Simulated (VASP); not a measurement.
# Gap, carriers and strain in KBr, part 3 of 7

Wanted: where the band edges of KBr lie, how heavy the carriers are and how strain moves the gap. The start is a computed cell from the Materials Project.

VASP 6.6.1, plane waves and PAW; the level of theory is named at each step.

So far, least gap on mesh and path (eV): step 3 (bands on a dense mesh, LDA) 3.48; step 5 (bands with spin-orbit coupling, LDA, spin-orbit coupling) 3.46.

### Step 7. Dielectric tensor, Born charges and zone-centre modes

This step: LDA; plane waves and PAW (K_sv, Br) (VASP 6.6.1).

Perturbation theory gives the screening, the Born charges and the zone-centre modes; it wants a tight threshold.

INCAR reads:

```
SYSTEM = KBr
PREC = Accurate
ENCUT = 400
EDIFF = 1E-08
NELM = 100
ISMEAR = 0
SIGMA = 0.02
LREAL = .FALSE.
ALGO = Normal
GGA = CA
NBANDS = 14
LORBIT = 11
LWAVE = .FALSE.
LCHARG = .FALSE.
KPAR = 4
IBRION = 8
LEPSILON = .TRUE.
```

POSCAR reads:

```
KBr
1.0
    4.0434990000      0.0000000000      0.0000000000
    0.0000000000      4.0434990000      0.0000000000
    0.0000000000      0.0000000000      4.0434990000
K Br
1 1
Direct
    0.0000000000      0.0000000000      0.0000000000
    0.5000000000      0.5000000000      0.5000000000
```

KPOINTS reads:

```
Automatic mesh
0
Gamma
10 10 10
0 0 0
```

PAW data sets: K_sv and Br (LDA family, release 64).

Command:

```bash
$ mpirun -np 4 vasp_std
```

The log of the run:

```text
[... set-up lines as in an earlier step ...]
 entering main loop
       N       E                     dE             d eps       ncg     rms          rms(c)
DAV:   1     0.851455727765E+02    0.85146E+02   -0.59996E+03  1568   0.827E+02
DAV:   2    -0.186558358738E+01   -0.87011E+02   -0.81994E+02  1952   0.229E+02
DAV:   3    -0.671355589038E+01   -0.48480E+01   -0.48256E+01  2186   0.466E+01
DAV:   4    -0.689183697144E+01   -0.17828E+00   -0.17822E+00  2296   0.861E+00
DAV:   5    -0.689352594564E+01   -0.16890E-02   -0.16889E-02  2138   0.915E-01    0.271E+00
DAV:   6    -0.672182565273E+01    0.17170E+00   -0.14190E-01  1952   0.235E+00    0.206E+00
DAV:   7    -0.668674019258E+01    0.35085E-01   -0.64746E-02  2000   0.173E+00    0.103E+00
DAV:   8    -0.668456055368E+01    0.21796E-02   -0.12033E-02  2204   0.809E-01    0.123E-01
DAV:   9    -0.668446480335E+01    0.95750E-04   -0.58904E-04  2162   0.169E-01    0.628E-02
DAV:  10    -0.668448959356E+01   -0.24790E-04   -0.92434E-05  1808   0.841E-02    0.142E-02
DAV:  11    -0.668448830352E+01    0.12900E-05   -0.34204E-06  2264   0.118E-02    0.763E-03
DAV:  12    -0.668448798677E+01    0.31675E-06   -0.22244E-06  1784   0.108E-02    0.128E-03
DAV:  13    -0.668448800678E+01   -0.20011E-07   -0.59852E-08  2010   0.242E-03    0.900E-04
DAV:  14    -0.668448800671E+01    0.66393E-10   -0.14517E-08  1666   0.725E-04
   1 F= -.66844880E+01 E0= -.66844880E+01  d E =-.448200E-14
 Linear response reoptimize wavefunctions to high precision
DAV:   1    -0.668448800635E+01    0.35652E-09   -0.26614E-09  1890   0.347E-04
DAV:   2    -0.668448800636E+01   -0.27285E-11   -0.14555E-10   856   0.922E-05
 Linear response G [H, r] |phi>, progress :
  Direction:   1
       N       E                     dE             d eps       ncg     rms
RMM:   1    -0.485926233449E+02   -0.48593E+02    0.41396E+02  3176   0.988E+01
RMM:   2    -0.517170663885E+02   -0.31244E+01   -0.83655E+00  2990   0.204E+01
RMM:   3    -0.520189640544E+02   -0.30190E+00   -0.18454E+00  3393   0.614E+00
RMM:   4    -0.520684708889E+02   -0.49507E-01   -0.39740E-01  3543   0.202E+00
RMM:   5    -0.520803803987E+02   -0.11910E-01   -0.10827E-01  3577   0.917E-01
RMM:   6    -0.520830202037E+02   -0.26398E-02   -0.30305E-02  3531   0.448E-01
RMM:   7    -0.520838698677E+02   -0.84966E-03   -0.11206E-02  3494   0.225E-01
RMM:   8    -0.520840187856E+02   -0.14892E-03    0.41901E-04  3418   0.109E-01
RMM:   9    -0.520840966848E+02   -0.77899E-04   -0.26285E-03  3392   0.560E-02
RMM:  10    -0.520841222906E+02   -0.25606E-04    0.56848E-03  3304   0.285E-02
RMM:  11    -0.520841256849E+02   -0.33943E-05    0.19830E-03  3188   0.142E-02
RMM:  12    -0.520841269405E+02   -0.12556E-05    0.13432E-03  3088   0.783E-03
RMM:  13    -0.520841287649E+02   -0.18244E-05    0.11076E-04  2941   0.459E-03
RMM:  14    -0.520841282972E+02    0.46772E-06    0.78682E-04  2691   0.255E-03
RMM:  15    -0.520841284888E+02   -0.19165E-06    0.24144E-04  2510   0.160E-03
RMM:  16    -0.520841283121E+02    0.17672E-06    0.11386E-04  2301   0.104E-03
RMM:  17    -0.520841283831E+02   -0.70962E-07   -0.29421E-05  2150   0.718E-04
RMM:  18    -0.520841283510E+02    0.32103E-07   -0.84146E-05  1981   0.535E-04
RMM:  19    -0.520841283569E+02   -0.59592E-08   -0.77485E-06  1845   0.422E-04
RMM:  20    -0.520841283786E+02   -0.21690E-07   -0.14409E-05  1743   0.355E-04
RMM:  21    -0.520841283695E+02    0.91616E-08   -0.10266E-05  1618   0.314E-04
RMM:  22    -0.520841283627E+02    0.68085E-08   -0.92447E-06  1555   0.288E-04
RMM:  23    -0.520841283636E+02   -0.97654E-09   -0.63077E-06  1492   0.271E-04
RMM:  24    -0.520841283591E+02    0.44947E-08   -0.40089E-06  1443   0.260E-04
RMM:  25    -0.520841283592E+02   -0.45361E-10   -0.19715E-06  1389   0.254E-04
RMM:  26    -0.520841283579E+02    0.12752E-08   -0.11809E-06  1334   0.249E-04
 Linear response G [H, r] |phi>, progress :
  Direction:   2
       N       E                     dE             d eps       ncg     rms
RMM:   1    -0.532565353090E+02   -0.53257E+02    0.36844E+02  3161   0.967E+01
RMM:   2    -0.553425104273E+02   -0.20860E+01   -0.56715E+00  2931   0.188E+01
RMM:   3    -0.556443687195E+02   -0.30186E+00   -0.17209E+00  3459   0.571E+00
RMM:   4    -0.556909800299E+02   -0.46611E-01   -0.40482E-01  3627   0.193E+00
RMM:   5    -0.557017306213E+02   -0.10751E-01   -0.98708E-02  3635   0.881E-01
RMM:   6    -0.557044928559E+02   -0.27622E-02   -0.27035E-02  3649   0.442E-01
RMM:   7    -0.557055269449E+02   -0.10341E-02   -0.10093E-02  3645   0.221E-01
RMM:   8    -0.557055646748E+02   -0.37730E-04   -0.19380E-04  3570   0.117E-01
RMM:   9    -0.557056038282E+02   -0.39153E-04    0.87991E-03  3512   0.578E-02
RMM:  10    -0.557055951076E+02    0.87207E-05    0.54851E-03  3462   0.309E-02
RMM:  11    -0.557056164283E+02   -0.21321E-04    0.22779E-03  3340   0.154E-02
RMM:  12    -0.557056016714E+02    0.14757E-04    0.85891E-04  3261   0.867E-03
RMM:  13    -0.557056110856E+02   -0.94143E-05    0.46223E-04  3123   0.502E-03
RMM:  14    -0.557056150087E+02   -0.39231E-05    0.10913E-04  2898   0.312E-03
RMM:  15    -0.557056142822E+02    0.72651E-06    0.67203E-05  2679   0.197E-03
RMM:  16    -0.557056145769E+02   -0.29467E-06   -0.10209E-05  2446   0.136E-03
RMM:  17    -0.557056143556E+02    0.22126E-06    0.58372E-06  2337   0.103E-03
RMM:  18    -0.557056144484E+02   -0.92801E-07    0.35417E-06  2188   0.850E-04
RMM:  19    -0.557056144291E+02    0.19337E-07   -0.34763E-06  2062   0.740E-04
RMM:  20    -0.557056144285E+02    0.55861E-09   -0.69440E-06  1893   0.675E-04
RMM:  21    -0.557056144323E+02   -0.37682E-08   -0.99610E-06  1758   0.636E-04
RMM:  22    -0.557056144358E+02   -0.35071E-08   -0.12164E-05  1662   0.610E-04
RMM:  23    -0.557056144375E+02   -0.17283E-08   -0.12934E-05  1605   0.596E-04
RMM:  24    -0.557056144385E+02   -0.96160E-09   -0.12972E-05  1536   0.588E-04
 Linear response G [H, r] |phi>, progress :
  Direction:   3
       N       E                     dE             d eps       ncg     rms
RMM:   1    -0.589195673019E+02   -0.58920E+02    0.32149E+02  3052   0.933E+01
RMM:   2    -0.615946638261E+02   -0.26751E+01   -0.47397E+00  2756   0.176E+01
RMM:   3    -0.618354442549E+02   -0.24078E+00   -0.12045E+00  3252   0.489E+00
RMM:   4    -0.618643297204E+02   -0.28885E-01   -0.28754E-01  3414   0.154E+00
RMM:   5    -0.618732270647E+02   -0.88973E-02   -0.57601E-02  3405   0.650E-01
RMM:   6    -0.618748127769E+02   -0.15857E-02   -0.20844E-02  3442   0.339E-01
RMM:   7    -0.618752523111E+02   -0.43953E-03   -0.22823E-03  3288   0.162E-01
RMM:   8    -0.618756234592E+02   -0.37115E-03   -0.34376E-03  3165   0.806E-02
[...]
change of polarisation eV/A/(eV/A) component  1 :     0.695    -0.033    -0.002
 dielectric tensor                  component  1 :     2.902    -0.090    -0.005
 Linear response to external field, progress :
  Direction:   2
       N       E                     dE             d eps       ncg     rms          rms(c)
RMM:   1    -0.394070557468E+00   -0.39407E+00   -0.10104E+00  7777   0.344E+00
RMM:   2    -0.408394981801E+00   -0.14324E-01   -0.44468E-02  7168   0.842E-01    0.139E+00
RMM:   3    -0.364426394992E+00    0.43969E-01   -0.68951E-02  6511   0.124E+00    0.666E-01
RMM:   4    -0.372099020197E+00   -0.76726E-02   -0.54836E-02  6747   0.102E+00    0.169E-01
RMM:   5    -0.381540823799E+00   -0.94418E-02   -0.53441E-03  7417   0.341E-01    0.308E-02
RMM:   6    -0.382938825445E+00   -0.13980E-02   -0.13214E-03  7818   0.137E-01    0.247E-02
RMM:   7    -0.383292012067E+00   -0.35319E-03   -0.32289E-04  7381   0.691E-02    0.154E-02
RMM:   8    -0.383334750801E+00   -0.42739E-04   -0.11900E-04  7885   0.376E-02    0.404E-03
RMM:   9    -0.383359543921E+00   -0.24793E-04   -0.19104E-05  8167   0.165E-02    0.277E-03
RMM:  10    -0.383360700335E+00   -0.11564E-05   -0.19793E-05  8225   0.623E-03    0.215E-03
RMM:  11    -0.383347663572E+00    0.13037E-04    0.65367E-06  7353   0.423E-03    0.426E-04
RMM:  12    -0.383353582344E+00   -0.59188E-05    0.54012E-06  8004   0.170E-03    0.157E-04
RMM:  13    -0.383353710542E+00   -0.12820E-06    0.21054E-06  7529   0.718E-04    0.167E-04
RMM:  14    -0.383353239360E+00    0.47118E-06    0.99795E-07  6664   0.313E-04    0.125E-04
RMM:  15    -0.383352640689E+00    0.59867E-06    0.31690E-07  6603   0.233E-04    0.288E-04
RMM:  16    -0.383352903184E+00   -0.26250E-06    0.23285E-07  5271   0.110E-04    0.190E-04
RMM:  17    -0.383353019739E+00   -0.11655E-06   -0.63008E-10  4476   0.798E-05    0.171E-04
RMM:  18    -0.383353193523E+00   -0.17378E-06   -0.79245E-08  5002   0.845E-05    0.989E-05
RMM:  19    -0.383353165128E+00    0.28395E-07   -0.14695E-07  3061   0.541E-05    0.952E-05
RMM:  20    -0.383353128141E+00    0.36987E-07   -0.18430E-07  3107   0.542E-05    0.590E-05
RMM:  21    -0.383353151282E+00   -0.23141E-07   -0.20464E-07  2773   0.543E-05    0.363E-05
RMM:  22    -0.383353146541E+00    0.47411E-08   -0.20249E-07  2521   0.546E-05    0.263E-05
RMM:  23    -0.383353115729E+00    0.30812E-07   -0.20776E-07  2668   0.583E-05    0.979E-06
 change of polarisation eV/A/(eV/A) component  2 :    -0.033     0.695    -0.002
 dielectric tensor                  component  2 :    -0.090     2.902    -0.005
 Linear response to external field, progress :
  Direction:   3
       N       E                     dE             d eps       ncg     rms          rms(c)
RMM:   1    -0.393997638995E+00   -0.39400E+00   -0.10097E+00  7775   0.344E+00
RMM:   2    -0.408393611948E+00   -0.14396E-01   -0.44494E-02  7164   0.842E-01    0.139E+00
RMM:   3    -0.364426591403E+00    0.43967E-01   -0.68935E-02  6517   0.124E+00    0.666E-01
RMM:   4    -0.372097718232E+00   -0.76711E-02   -0.54811E-02  6751   0.102E+00    0.169E-01
RMM:   5    -0.381539403166E+00   -0.94417E-02   -0.53368E-03  7418   0.341E-01    0.308E-02
RMM:   6    -0.382938793373E+00   -0.13994E-02   -0.13148E-03  7820   0.137E-01    0.247E-02
RMM:   7    -0.383291338679E+00   -0.35255E-03   -0.33972E-04  7388   0.691E-02    0.154E-02
RMM:   8    -0.383335197074E+00   -0.43858E-04   -0.11634E-04  7885   0.375E-02    0.402E-03
RMM:   9    -0.383359431323E+00   -0.24234E-04   -0.12695E-05  8162   0.164E-02    0.275E-03
RMM:  10    -0.383360936175E+00   -0.15049E-05   -0.29555E-05  8249   0.625E-03    0.186E-03
RMM:  11    -0.383350838130E+00    0.10098E-04    0.18314E-06  7411   0.406E-03    0.486E-04
RMM:  12    -0.383354450396E+00   -0.36123E-05    0.21620E-06  8057   0.168E-03    0.309E-04
RMM:  13    -0.383354570243E+00   -0.11985E-06    0.90387E-07  7281   0.687E-04    0.309E-04
RMM:  14    -0.383353683911E+00    0.88633E-06    0.14079E-07  7350   0.330E-04    0.211E-04
RMM:  15    -0.383353041634E+00    0.64228E-06   -0.15125E-07  6850   0.248E-04    0.148E-04
RMM:  16    -0.383353176972E+00   -0.13534E-06    0.60448E-08  5089   0.102E-04    0.974E-05
RMM:  17    -0.383353122226E+00    0.54746E-07   -0.22186E-07  3961   0.694E-05    0.930E-05
RMM:  18    -0.383353194282E+00   -0.72057E-07   -0.15364E-07  3422   0.633E-05    0.585E-05
RMM:  19    -0.383353183219E+00    0.11063E-07   -0.18647E-07  3099   0.616E-05    0.457E-05
RMM:  20    -0.383353140926E+00    0.42293E-07   -0.21240E-07  3465   0.642E-05    0.243E-05
RMM:  21    -0.383353133093E+00    0.78334E-08   -0.21393E-07  2825   0.613E-05    0.118E-05
RMM:  22    -0.383353117749E+00    0.15344E-07   -0.20630E-07  2538   0.608E-05    0.495E-06
 change of polarisation eV/A/(eV/A) component  3 :    -0.017    -0.018     0.695
 dielectric tensor                  component  3 :    -0.046    -0.049     2.902
 Linear response DOF=           2
 Linear response progress:
  Degree of freedom:   1/  2
       N       E                     dE             d eps       ncg     rms          rms(c)
RMM:   1    -0.306192915930E+00   -0.30619E+00    0.17755E-01  5382   0.392E+00
RMM:   2    -0.306355224374E+00   -0.16231E-03   -0.26704E-02  6399   0.101E+00    0.369E-02
RMM:   3    -0.308467672672E+00   -0.21124E-02   -0.48732E-03  7277   0.326E-01    0.400E-02
RMM:   4    -0.308609058398E+00   -0.14139E-03   -0.22172E-04  7563   0.682E-02    0.351E-02
RMM:   5    -0.308611888953E+00   -0.28306E-05   -0.42837E-05  6988   0.378E-02    0.382E-03
RMM:   6    -0.308615177513E+00   -0.32886E-05   -0.81820E-06  7780   0.109E-02    0.159E-03
RMM:   7    -0.308619230195E+00   -0.40527E-05   -0.10308E-06  7771   0.418E-03    0.685E-04
RMM:   8    -0.308620208186E+00   -0.97799E-06   -0.33513E-07  8044   0.171E-03    0.297E-04
RMM:   9    -0.308621747654E+00   -0.15395E-05    0.16074E-07  8177   0.810E-04    0.679E-05
RMM:  10    -0.308621690094E+00    0.57559E-07    0.18445E-07  8341   0.370E-04    0.389E-05
RMM:  11    -0.308621507976E+00    0.18212E-06    0.18576E-07  8218   0.198E-04    0.312E-05
RMM:  12    -0.308621382140E+00    0.12584E-06    0.16541E-07  7964   0.106E-04    0.953E-06
RMM:  13    -0.308621423380E+00   -0.41241E-07    0.36956E-08  8320   0.583E-05    0.553E-06
RMM:  14    -0.308621420624E+00    0.27559E-08    0.66931E-08  7780   0.349E-05    0.567E-06
 first order change of Fermi-energy   0.22514E-03
 force on displaced ion       1 direction 1 :  -0.300  -0.000   0.000
 Born effective charge ion    1 direction 1 :   1.222   0.000   0.000
 Linear response progress:
  Degree of freedom:   2/  2
       N       E                     dE             d eps       ncg     rms          rms(c)
RMM:   1    -0.142625215836E+00   -0.14263E+00    0.72901E-02  7319   0.160E+00
RMM:   2    -0.142064466920E+00    0.56075E-03   -0.20098E-03  6166   0.252E-01    0.482E-02
RMM:   3    -0.142386692325E+00   -0.32223E-03   -0.15645E-04  6569   0.573E-02    0.233E-02
RMM:   4    -0.142781402355E+00   -0.39471E-03   -0.67733E-05  6438   0.345E-02    0.812E-03
RMM:   5    -0.142802513942E+00   -0.21112E-04   -0.99025E-06  7197   0.132E-02    0.428E-03
RMM:   6    -0.142796491252E+00    0.60227E-05   -0.15070E-06  7568   0.454E-03    0.175E-03
RMM:   7    -0.142795312473E+00    0.11788E-05   -0.20318E-07  7254   0.178E-03    0.601E-04
RMM:   8    -0.142792905894E+00    0.24066E-05    0.49882E-07  7657   0.677E-04    0.869E-05
RMM:   9    -0.142793152223E+00   -0.24633E-06    0.21429E-06  7975   0.292E-04    0.460E-05
RMM:  10    -0.142793007699E+00    0.14452E-06    0.23708E-06  7942   0.123E-04    0.226E-05
RMM:  11    -0.142792998360E+00    0.93396E-08    0.18902E-07  7993   0.623E-05    0.149E-05
RMM:  12    -0.142792976501E+00    0.21859E-07    0.14919E-07  7820   0.353E-05    0.284E-06
RMM:  13    -0.142792982831E+00   -0.63302E-08   -0.13089E-08  7820   0.217E-05    0.290E-06
 first order change of Fermi-energy   0.92209E-04
 force on displaced ion       2 direction 1 :  -0.294  -0.000   0.000
 Born effective charge ion    2 direction 1 :  -1.222   0.000   0.000
 Born effective charges drift removed
 Linear response finished
```

Run time: 3.6 min. Hardware: 4 MPI ranks of Intel Xeon 6975P-C (Granite Rapids), shared host; peak memory 1.3 GiB; 14 min of CPU time.

From OUTCAR (step 7):

```text
   k-points           NKPTS =     56   k-points in BZ     NKDIM =     56   number of bands    NBANDS=     14

   NELECT =      16.0000    total number of electrons

  Total       -1.0834045     -1.0834045     -1.0834045      0.0000000      0.0000000      0.0000000
  in kB      -26.2560385    -26.2560385    -26.2560385      0.0000000      0.0000000      0.0000000
  external PRESSURE =     -26.2560385 kB  Pullay stress =       0.0000000 kB

 MACROSCOPIC STATIC DIELECTRIC TENSOR (including local field effects in DFT)
 ------------------------------------------------------
           2.901778    -0.000000    -0.000000
          -0.000000     2.901778    -0.000000
           0.000000     0.000000     2.901778
 ------------------------------------------------------

 PIEZOELECTRIC TENSOR (including local field effects)  for field in x, y, z        (C/m^2)
          XX          YY          ZZ          XY          YZ          ZX
  --------------------------------------------------------------------------------
  x     0.00000     0.00000     0.00000     0.00000     0.00000     0.00000
  y     0.00000     0.00000     0.00000     0.00000     0.00000     0.00000
  z     0.00000     0.00000     0.00000     0.00000     0.00000     0.00000

 BORN EFFECTIVE CHARGES (including local field effects) (in |e|, cummulative output)
 ---------------------------------------------------------------------------------
 ion    1
    1     1.22204    -0.00000     0.00000
    2    -0.00000     1.22204     0.00000
    3     0.00000     0.00000     1.22204
 ion    2
    1    -1.22204     0.00000    -0.00000
    2     0.00000    -1.22204    -0.00000
    3    -0.00000    -0.00000    -1.22204

 Eigenvectors and eigenvalues of the dynamical matrix
 ----------------------------------------------------

   1 f  =    1.666868 THz    10.473242 2PiTHz   55.600740 cm-1     6.893610 meV
             X         Y         Z           dx          dy          dz
      0.000000  0.000000  0.000000    -0.822145    0.000000    0.000000
      2.021749  2.021749  2.021749     0.569279   -0.000000    0.000000

   2 f  =    1.666868 THz    10.473242 2PiTHz   55.600740 cm-1     6.893610 meV
             X         Y         Z           dx          dy          dz
      0.000000  0.000000  0.000000     0.000000    0.822145   -0.000000
      2.021749  2.021749  2.021749    -0.000000   -0.569279    0.000000

   3 f  =    1.666868 THz    10.473242 2PiTHz   55.600740 cm-1     6.893610 meV
             X         Y         Z           dx          dy          dz
      0.000000  0.000000  0.000000    -0.000000    0.000000    0.822145
      2.021749  2.021749  2.021749    -0.000000    0.000000   -0.569279

   4 f/i=    0.007947 THz     0.049935 2PiTHz    0.265099 cm-1     0.032868 meV
             X         Y         Z           dx          dy          dz
      0.000000  0.000000  0.000000     0.000000   -0.467488   -0.324859
      2.021749  2.021749  2.021749    -0.000000   -0.675140   -0.469157

   5 f/i=    0.007947 THz     0.049935 2PiTHz    0.265099 cm-1     0.032868 meV
             X         Y         Z           dx          dy          dz
      0.000000  0.000000  0.000000     0.569279   -0.000000    0.000000
      2.021749  2.021749  2.021749     0.822145    0.000000    0.000000

   6 f/i=    0.007947 THz     0.049935 2PiTHz    0.265099 cm-1     0.032868 meV
             X         Y         Z           dx          dy          dz
      0.000000  0.000000  0.000000     0.000000   -0.324859    0.467488
      2.021749  2.021749  2.021749    -0.000000   -0.469157    0.675140

 MACROSCOPIC STATIC DIELECTRIC TENSOR IONIC CONTRIBUTION
 ------------------------------------------------------
          13.743453    -0.000000     0.000000
          -0.000000    13.743453     0.000000
           0.000000     0.000000    13.743453
 ------------------------------------------------------

 ELASTIC MODULI CONTR FROM IONIC RELAXATION (kBar)
 Direction    XX          YY          ZZ          XY          YZ          ZX
 --------------------------------------------------------------------------------
 XX           0.0000      0.0000      0.0000      0.0000      0.0000      0.0000
 YY           0.0000      0.0000      0.0000      0.0000      0.0000      0.0000
 ZZ           0.0000      0.0000      0.0000      0.0000      0.0000      0.0000
 XY           0.0000      0.0000      0.0000      0.0000      0.0000      0.0000
 YZ           0.0000      0.0000      0.0000      0.0000      0.0000      0.0000
 ZX           0.0000      0.0000      0.0000      0.0000      0.0000      0.0000
 --------------------------------------------------------------------------------

 PIEZOELECTRIC TENSOR IONIC CONTR  for field in x, y, z        (C/m^2)
          XX          YY          ZZ          XY          YZ          ZX
  --------------------------------------------------------------------------------
  x     0.00000     0.00000     0.00000     0.00000     0.00000     0.00000
  y     0.00000     0.00000     0.00000     0.00000     0.00000     0.00000
  z     0.00000     0.00000     0.00000     0.00000     0.00000     0.00000

[... 9 parts as in an earlier step ...]

[... 2 further parts left out ...]
```

Energies printed during the response cycles are not total energies of the cell.

Numbers from this step:

```yaml
bands: 14
irreducible_k_points: 56
pressure_of_the_cell: -2.626 GPa
largest_force_of_the_cell: 0 eV/Å
fermi_energy: -0.832 eV
gap_on_the_k_mesh: 3.482 eV
least_direct_gap_on_the_k_mesh: 3.751 eV
```

Electronic dielectric tensor with local fields:

```
2.90 0.00 0.00
0.00 2.90 0.00
0.00 0.00 2.90
```

Ionic part of the static dielectric tensor:

```
13.74  0.00  0.00
 0.00 13.74  0.00
 0.00  0.00 13.74
```

Born effective charge (e), principal values of the symmetric part by kind of site:

```
atom  atoms with these values    low  middle   high   mean
  K1                        1   1.22    1.22   1.22   1.22
 Br2                        1  -1.22   -1.22  -1.22  -1.22
```

In full for K1:

```
1.22 0.00 0.00
0.00 1.22 0.00
0.00 0.00 1.22
```

Lines of the infrared spectrum (strongest = 100):

```
position (cm⁻¹)  lines merged  squared mode dipole, relative
             56             3                            100
```

(Continued in part 4 of 7.)

[Lines on the potential files, build, host, timing and source positions are cut from VASP's logs without a mark.]

[Logs are printed without paths, hosts, clocks, repeated set-up lines and the standing remarks that a program may print on its own settings, such as how far it seeks lower states.]

[Hosts, paths, dates, database ids (printed as entryN), source tags and the programs' standing remarks are cut or masked in the printed files.]

[In band tables of VASP the shares of atoms and orbitals are scaled to a sum of 1 inside the atoms' spheres.]
